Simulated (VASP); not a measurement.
# LiHf4Si4O16 (a cell with a defect) in VASP: a series of runs

LiHf4Si4O16 (a cell with a defect) is run at these levels: PBE; tasks: single point, relaxation of the atoms.

Program: VASP 6.6.1. These are calculated values, not measurements. Logs are shortened: lines on timing, memory, paths and dates and some standing lists are left out, and cuts for length are marked.

### Step 1. The cell of the first run

The cell holds a defect, 25 atoms: a = 6.647 Å, b = 6.647 Å, c = 6.015 Å, α = 90.00°, β = 90.00°, γ = 90.00°.

### Step 2. Single point, PBE

Contents of INCAR:

```
SYSTEM = LiHf4Si4O16
PREC = Accurate
ENCUT = 650
EDIFF = 1E-6
ISMEAR = -1
SIGMA = 0.01
LREAL = Auto
LASPH = .TRUE.
NELM = 120
ALGO = Normal
ISIF = 2
LWAVE = .FALSE.
LCHARG = .FALSE.
GGA = PE
NELECT = 154.0
NBANDS = 96
GGA_COMPAT = .FALSE.
ISYM = -1
```

Contents of KPOINTS:

```
explicit points
1
Reciprocal
  0.25000000   0.25000000   0.25000000 1
```

Contents of POSCAR:

```
LiHf4Si4O16
1.0
    6.6465279200      0.0000000000      0.0000000000
    0.0000000000      6.6465279200      0.0000000000
    0.0000000000      0.0000000000      6.0147349600
Hf Si O Li
4 4 16 1
Direct
   -0.0009436506      0.0005372730     -0.0010432712
    0.4848867016      0.5147546270      0.4988720234
    0.0031417908      0.5023577784      0.2410202627
    0.4971779311     -0.0035905965      0.7568532995
   -0.0031938480      0.5019330454      0.7493419128
    0.4977446931      0.0028816549      0.2485118646
    0.0129854265     -0.0134391973      0.4989322090
    0.5023579289      0.4972454851     -0.0011042881
    0.0074044675      0.8113643793      0.3127160237
    0.5023627434      0.3156386350      0.8143211684
    0.1785095939      0.5031757995      0.5659622615
    0.6836814732      0.0003162553      0.0687358633
    0.3134350784      0.0049030111      0.0697852861
    0.8111812761      0.4971729661      0.5678951812
   -0.0032893866      0.1805417828      0.3261540223
    0.4990571077      0.6842280744      0.8198424424
    0.3153620996      0.5003573354      0.1779463280
    0.8190458335      0.0026156514      0.6717815543
   -0.0051031156      0.6861787169      0.9281135473
    0.5026943451      0.1884734428      0.4299529434
   -0.0008566879      0.3159172767      0.9290397727
    0.4962941614      0.8211530991      0.4318567680
    0.1882155638     -0.0076716747      0.6851207954
    0.6839701954      0.4975092319      0.1834504774
    0.7658544523      0.2338136571      0.4994815266
```

Potentials or basis: VASP PAW PBE potentials, release 64 (Hf_pv, Si, O, Li_sv).

On the command line:

```sh
cat potpaw_PBE.64/Hf_pv/POTCAR potpaw_PBE.64/Si/POTCAR potpaw_PBE.64/O/POTCAR potpaw_PBE.64/Li_sv/POTCAR > POTCAR
mpirun -np 1 vasp_std > vasp.out
```

OUTCAR:

```text
SYSTEM = LiHf4Si4O16
   PREC = Accurate
   ENCUT = 650
   EDIFF = 1E-6
   ISMEAR = -1
   LREAL = Auto
   LASPH = .TRUE.
   NELM = 120
   ISIF = 2
   GGA = PE
   NELECT = 154.0
   ISYM = -1

 ion  position               nearest neighbor table
   1  0.999  0.001  0.999-  19 2.13  13 2.13  12 2.14  21 2.14   9 2.27  23 2.27  18 2.30  15 2.30
                             7 3.01   7 3.01   4 3.62   3 3.62   3 3.64   4 3.64
   2  0.485  0.515  0.499-  11 2.08  22 2.08  20 2.21  14 2.21  16 2.24  17 2.24  24 2.32  10 2.32
                            25 2.64   8 3.01   8 3.01   4 3.56   3 3.56   3 3.78   4 3.78
   3  0.003  0.502  0.241-   9 2.10  17 2.11  24 2.15  15 2.20  19 2.24  21 2.25  11 2.28  14 2.34
                            25 2.84   5 2.96   5 3.06   2 3.56   1 3.62   1 3.64   2 3.78
   4  0.497  0.996  0.757-  23 2.10  16 2.11  10 2.15  18 2.20  13 2.24  12 2.25  22 2.28  20 2.34
                            25 2.84   6 2.96   6 3.06   2 3.56   1 3.62   1 3.64   2 3.78
   5  0.997  0.502  0.749-  19 1.63  11 1.64  21 1.64  14 1.65  25 2.79   3 2.96   3 3.06
   6  0.498  0.003  0.249-  13 1.63  22 1.64  12 1.64  20 1.65  25 2.79   4 2.96   4 3.06
   7  0.013  0.987  0.499-   9 1.62  23 1.62  18 1.66  15 1.66  25 2.32   1 3.01   1 3.01
   8  0.502  0.497  0.999-  24 1.64  10 1.64  16 1.64  17 1.64   2 3.01   2 3.01
   9  0.007  0.811  0.313-   7 1.62   3 2.10   1 2.27
  10  0.502  0.316  0.814-   8 1.64   4 2.15   2 2.32
  11  0.179  0.503  0.566-   5 1.64   2 2.08   3 2.28
  12  0.684  0.000  0.069-   6 1.64   1 2.14   4 2.25
  13  0.313  0.005  0.070-   6 1.63   1 2.13   4 2.24
  14  0.811  0.497  0.568-   5 1.65  25 1.82   2 2.21   3 2.34
  15  0.997  0.181  0.326-   7 1.66  25 1.89   3 2.20   1 2.30
  16  0.499  0.684  0.820-   8 1.64   4 2.11   2 2.24
  17  0.315  0.500  0.178-   8 1.64   3 2.11   2 2.24
  18  0.819  0.003  0.672-   7 1.66  25 1.89   4 2.20   1 2.30
  19  0.995  0.686  0.928-   5 1.63   1 2.13   3 2.24
  20  0.503  0.188  0.430-   6 1.65  25 1.82   2 2.21   4 2.34
  21  0.999  0.316  0.929-   5 1.64   1 2.14   3 2.25
  22  0.496  0.821  0.432-   6 1.64   2 2.08   4 2.28
  23  0.188  0.992  0.685-   7 1.62   4 2.10   1 2.27
  24  0.684  0.498  0.183-   8 1.64   3 2.15   2 2.32
  25  0.766  0.234  0.499-  14 1.82  20 1.82  18 1.89  15 1.89   7 2.32   2 2.64   5 2.79   6 2.79
                             4 2.84   3 2.84

IMPORTANT INFORMATION: All symmetrisations will be switched off!
NOSYMM: (Re-)initialisation of all symmetry stuff for point group C_1.

----------------------------------------------------------------------------------------

                                     Primitive cell

  volume of cell :     265.7089

  direct lattice vectors                    reciprocal lattice vectors
     6.646527920  0.000000000  0.000000000     0.150454495  0.000000000  0.000000000
     0.000000000  6.646527920  0.000000000     0.000000000  0.150454495  0.000000000
     0.000000000  0.000000000  6.014734960     0.000000000  0.000000000  0.166258365

  length of vectors
     6.646527920  6.646527920  6.014734960     0.150454495  0.150454495  0.166258365

  position of ions in fractional coordinates (direct lattice)
     0.999056349  0.000537273  0.998956729
     0.484886702  0.514754627  0.498872023
     0.003141791  0.502357778  0.241020263
     0.497177931  0.996409404  0.756853300
     0.996806152  0.501933045  0.749341913
     0.497744693  0.002881655  0.248511865
[... 17 lines left out ...]
     0.683970195  0.497509232  0.183450477
     0.765854452  0.233813657  0.499481527

  ion indices of the primitive-cell ions
   primitive index   ion index
                 1           1
                 2           2
                 3           3
                 4           4
                 5           5
                 6           6
[... 17 lines left out ...]
                24          24
                25          25

----------------------------------------------------------------------------------------

 KPOINTS: explicit points

Read explicit list of k-points.

 Found      1 k-points:

 Following reciprocal coordinates:
            Coordinates               Weight
  0.250000  0.250000  0.250000      1.000000
   k-points           NKPTS =      1   k-points in BZ     NKDIM =      1   number of bands    NBANDS=     96
   number of dos      NEDOS =    301   number of ions     NIONS =     25
   total plane-waves  NPLWV = 156800
   dimension x,y,z NGX =    56 NGY =   56 NGZ =   50
   dimension x,y,z NGXF=   112 NGYF=  112 NGZF=  100
   ions per type =               4   4  16   1
   NGX,Y,Z   is equivalent  to a cutoff of  14.01, 14.01, 13.82 a.u.
   NGXF,Y,Z  is equivalent  to a cutoff of  28.01, 28.01, 27.64 a.u.
 SYSTEM =  LiHf4Si4O16
   PREC   = accura    normal or accurate (medium, high low for compatibility)
   ISTART =      0    job   : 0-new  1-cont  2-samecut
   ICHARG =      2    charge: 1-file 2-atom 10-const
   ISPIN  =      1    spin polarized calculation?
   LNONCOLLINEAR =      F non collinear calculations
   LSORBIT =      F    spin-orbit coupling
   LASPH  =      T    aspherical Exc in radial PAW
   ENCUT  =  650.0 eV  47.77 Ry    6.91 a.u.  13.82 13.82 12.50*2*pi/ulx,y,z
   NELM   =    120;   NELMIN=  2; NELMDL= -5     # of ELM steps
   EDIFF  = 0.1E-05   stopping-criterion for ELM
   LREAL  =      T    real-space projection
   EDIFFG = 0.1E-04   stopping-criterion for IOM
   NSW    =      0    number of steps for IOM
   IBRION =     -1    ionic relax: 0-MD 1-quasi-New 2-CG
   NFREE  =      0    steps in history (QN), initial steepest desc. (CG)
   ISIF   =      2    stress and relaxation
   ISYM   =     -1    0-nonsym 1-usesym 2-fastsym
   POTIM  = 0.5000    time-step for ionic-motion
   TEBEG  =    0.0;   TEEND  =   0.0 temperature during run
   PSTRESS=    0.0 pullay stress
   NELECT =     154.0000    total number of electrons
   NUPDOWN=      -1.0000    fix difference up-down
   EMIN   =  10.00;   EMAX   =-10.00  energy-range for DOS
   EFERMI =   0.00;   METHOD = LEGACY
   ISMEAR =    -1;   SIGMA  =   0.01  broadening in eV -4-tet -1-fermi 0-gaus
   EFERMI_NEDOS =   21; number of points for ismear=-14 and -15
   IALGO  =     38    algorithm
   IMIX   =      4    mixing-type and parameters
     AMIX     =   0.40;   BMIX     =  1.00
     AMIX_MAG =   1.60;   BMIX_MAG =  1.00
  volume/ion in A,a.u.               =      10.63        71.72
  Fermi-wavevector in a.u.,A,eV,Ry     =   1.364938  2.579359 25.348423  1.863057
  Thomas-Fermi vector in A             =   2.491210
   LORBIT       =      0    0 simple, 1 ext, 2 COOP (PROOUT), +10 PAW based schemes
   GGA     = PE    functional components
   LHFCALC =     F    Hartree Fock is set to
   AEXX    =    0.0000 exact exchange contribution
   IVDW    =     0    specifies the selected vdW correction
   LEPSILON=     F    determine dielectric tensor
   LRPA    =     F    only Hartree local field effects (RPA)
 non-spin polarized calculation
  energy-cutoff  :      650.00
  volume of cell :      265.71
 maximum number of plane-waves:     10002
 NGX is ok and might be reduce to    56
   NGX = 27   NGY = 27   NGZ = 25

 number of electron     153.9999998 magnetization

 Free energy of the ion-electron system (eV)
  ---------------------------------------------------
  ext. energy  EPLUGINS =         0.00000000
  ---------------------------------------------------
  free energy    TOTEN  =      -226.05418399 eV

  energy without entropy =     -226.05418399  energy(sigma->0) =     -226.05418399

 E-fermi :   3.3548     XC(G=0): -10.9963

 val. band max:        3.0152826474   @ k =   0.2500   0.2500   0.2500
 cond. band min:       8.6537665621   @ k =   0.2500   0.2500   0.2500
 fundamental gap:      5.6384839148
 Fermi energy:         3.3548371566

 k-point     1 :       0.2500    0.2500    0.2500
  band No.  band energies     occupation
      1     -39.3839      2.00000
      2     -26.1710      2.00000
      3     -26.1471      2.00000
      4     -26.1224      2.00000
      5     -26.1181      2.00000
      6     -26.0841      2.00000
[... 81 lines left out ...]
     88      10.2203      0.00000
     89      10.3547      0.00000
 [bands above 89 left out]

------------------------ aborting loop because EDIFF is reached ----------------------------------------

  FORCE on cell =-STRESS in cart. coord.  units (eV):
  Direction    XX          YY          ZZ          XY          YZ          ZX
  --------------------------------------------------------------------------------------
  -------------------------------------------------------------------------------------
  Total       -6.3702766     -6.3547279     -9.2540279     -0.8325618      0.8873579      0.8907533
  in kB      -38.4116276    -38.3178721    -55.8001320     -5.0201988      5.3506096      5.3710829
  external PRESSURE =     -44.1765439 kB  Pullay stress =       0.0000000 kB

 VOLUME and BASIS-vectors are now :
 -----------------------------------------------------------------------------
  energy-cutoff  :      650.00
  volume of cell :      265.71
      direct lattice vectors                 reciprocal lattice vectors
     6.646527920  0.000000000  0.000000000     0.150454495  0.000000000  0.000000000
     0.000000000  6.646527920  0.000000000     0.000000000  0.150454495  0.000000000
     0.000000000  0.000000000  6.014734960     0.000000000  0.000000000  0.166258365

 POSITION                                       TOTAL-FORCE (eV/Angst)
 -----------------------------------------------------------------------------------
      6.64026      0.00357      6.00846         0.012370     -0.011997     -0.002642
      3.22281      3.42133      3.00058        -0.040724      0.041157     -0.000644
      0.02088      3.33893      1.44967         0.024574      0.034049     -0.020487
      3.30451      6.62266      4.55227        -0.032711     -0.023480      0.019939
      6.62530      3.33611      4.50709         0.009982      0.002658      0.002137
      3.30827      0.01915      1.49473        -0.005268     -0.009120     -0.002090
[... 17 lines left out ...]
      4.54603      3.30671      1.10341         0.121991      0.001409      0.118931
      5.09027      1.55405      3.00425        -0.005930      0.005387     -0.000764
 -----------------------------------------------------------------------------------
    total drift:                               -0.010530     -0.004257      0.003270

  FREE ENERGIE OF THE ION-ELECTRON SYSTEM (eV)
  ---------------------------------------------------
  free  energy   TOTEN  =      -226.0541839913 eV

  energy  without entropy=     -226.0541839913  energy(sigma->0) =     -226.05418399
```

Wall time 95 s (1 thread of AMD EPYC 7R13 (Zen 3), shared host); peak memory 0.35 GiB.

Results:

* Free energy: -226.0542 eV
* Largest force: 0.190 eV/Å

Forces on the atoms (eV/Å):
```
Hf   0.012 -0.012 -0.003
Hf  -0.041  0.041 -0.001
Hf   0.025  0.034 -0.020
Hf  -0.033 -0.023  0.020
Si   0.010  0.003  0.002
Si  -0.005 -0.009 -0.002
Si   0.003 -0.004 -0.002
Si  -0.008  0.007 -0.001
O   -0.008 -0.135 -0.134
O   -0.002 -0.121 -0.119
O    0.136  0.007 -0.131
O    0.118 -0.001 -0.131
O   -0.122 -0.005 -0.136
O   -0.096  0.031 -0.098
O    0.014  0.098 -0.129
O   -0.003  0.123 -0.140
O   -0.122  0.004  0.139
O   -0.096 -0.013  0.132
O    0.004  0.122  0.136
O   -0.032  0.097  0.100
O    0.002 -0.118  0.135
O   -0.006 -0.138  0.131
O    0.134  0.006  0.132
O    0.122  0.001  0.119
Li  -0.006  0.005 -0.001
```

Levels at points of the mesh, in eV from the Fermi level:
```tsv
k point	band 73	band 74	band 75	band 76	band 77	band 78	band 79	band 80	band 81	band 82
(0.25, 0.25, 0.25)	-0.79	-0.72	-0.64	-0.61	-0.34	5.30	5.47	5.52	5.61	6.05
```

Caveat: the cell carries a net charge on a neutralising background, which shifts energy and pressure; the cell is charged against a uniform background, so pressure and absolute levels hang on convention; spin-orbit coupling is left out, which moves the levels of the heavy elements.

(Part 1 of 2 ends here.)
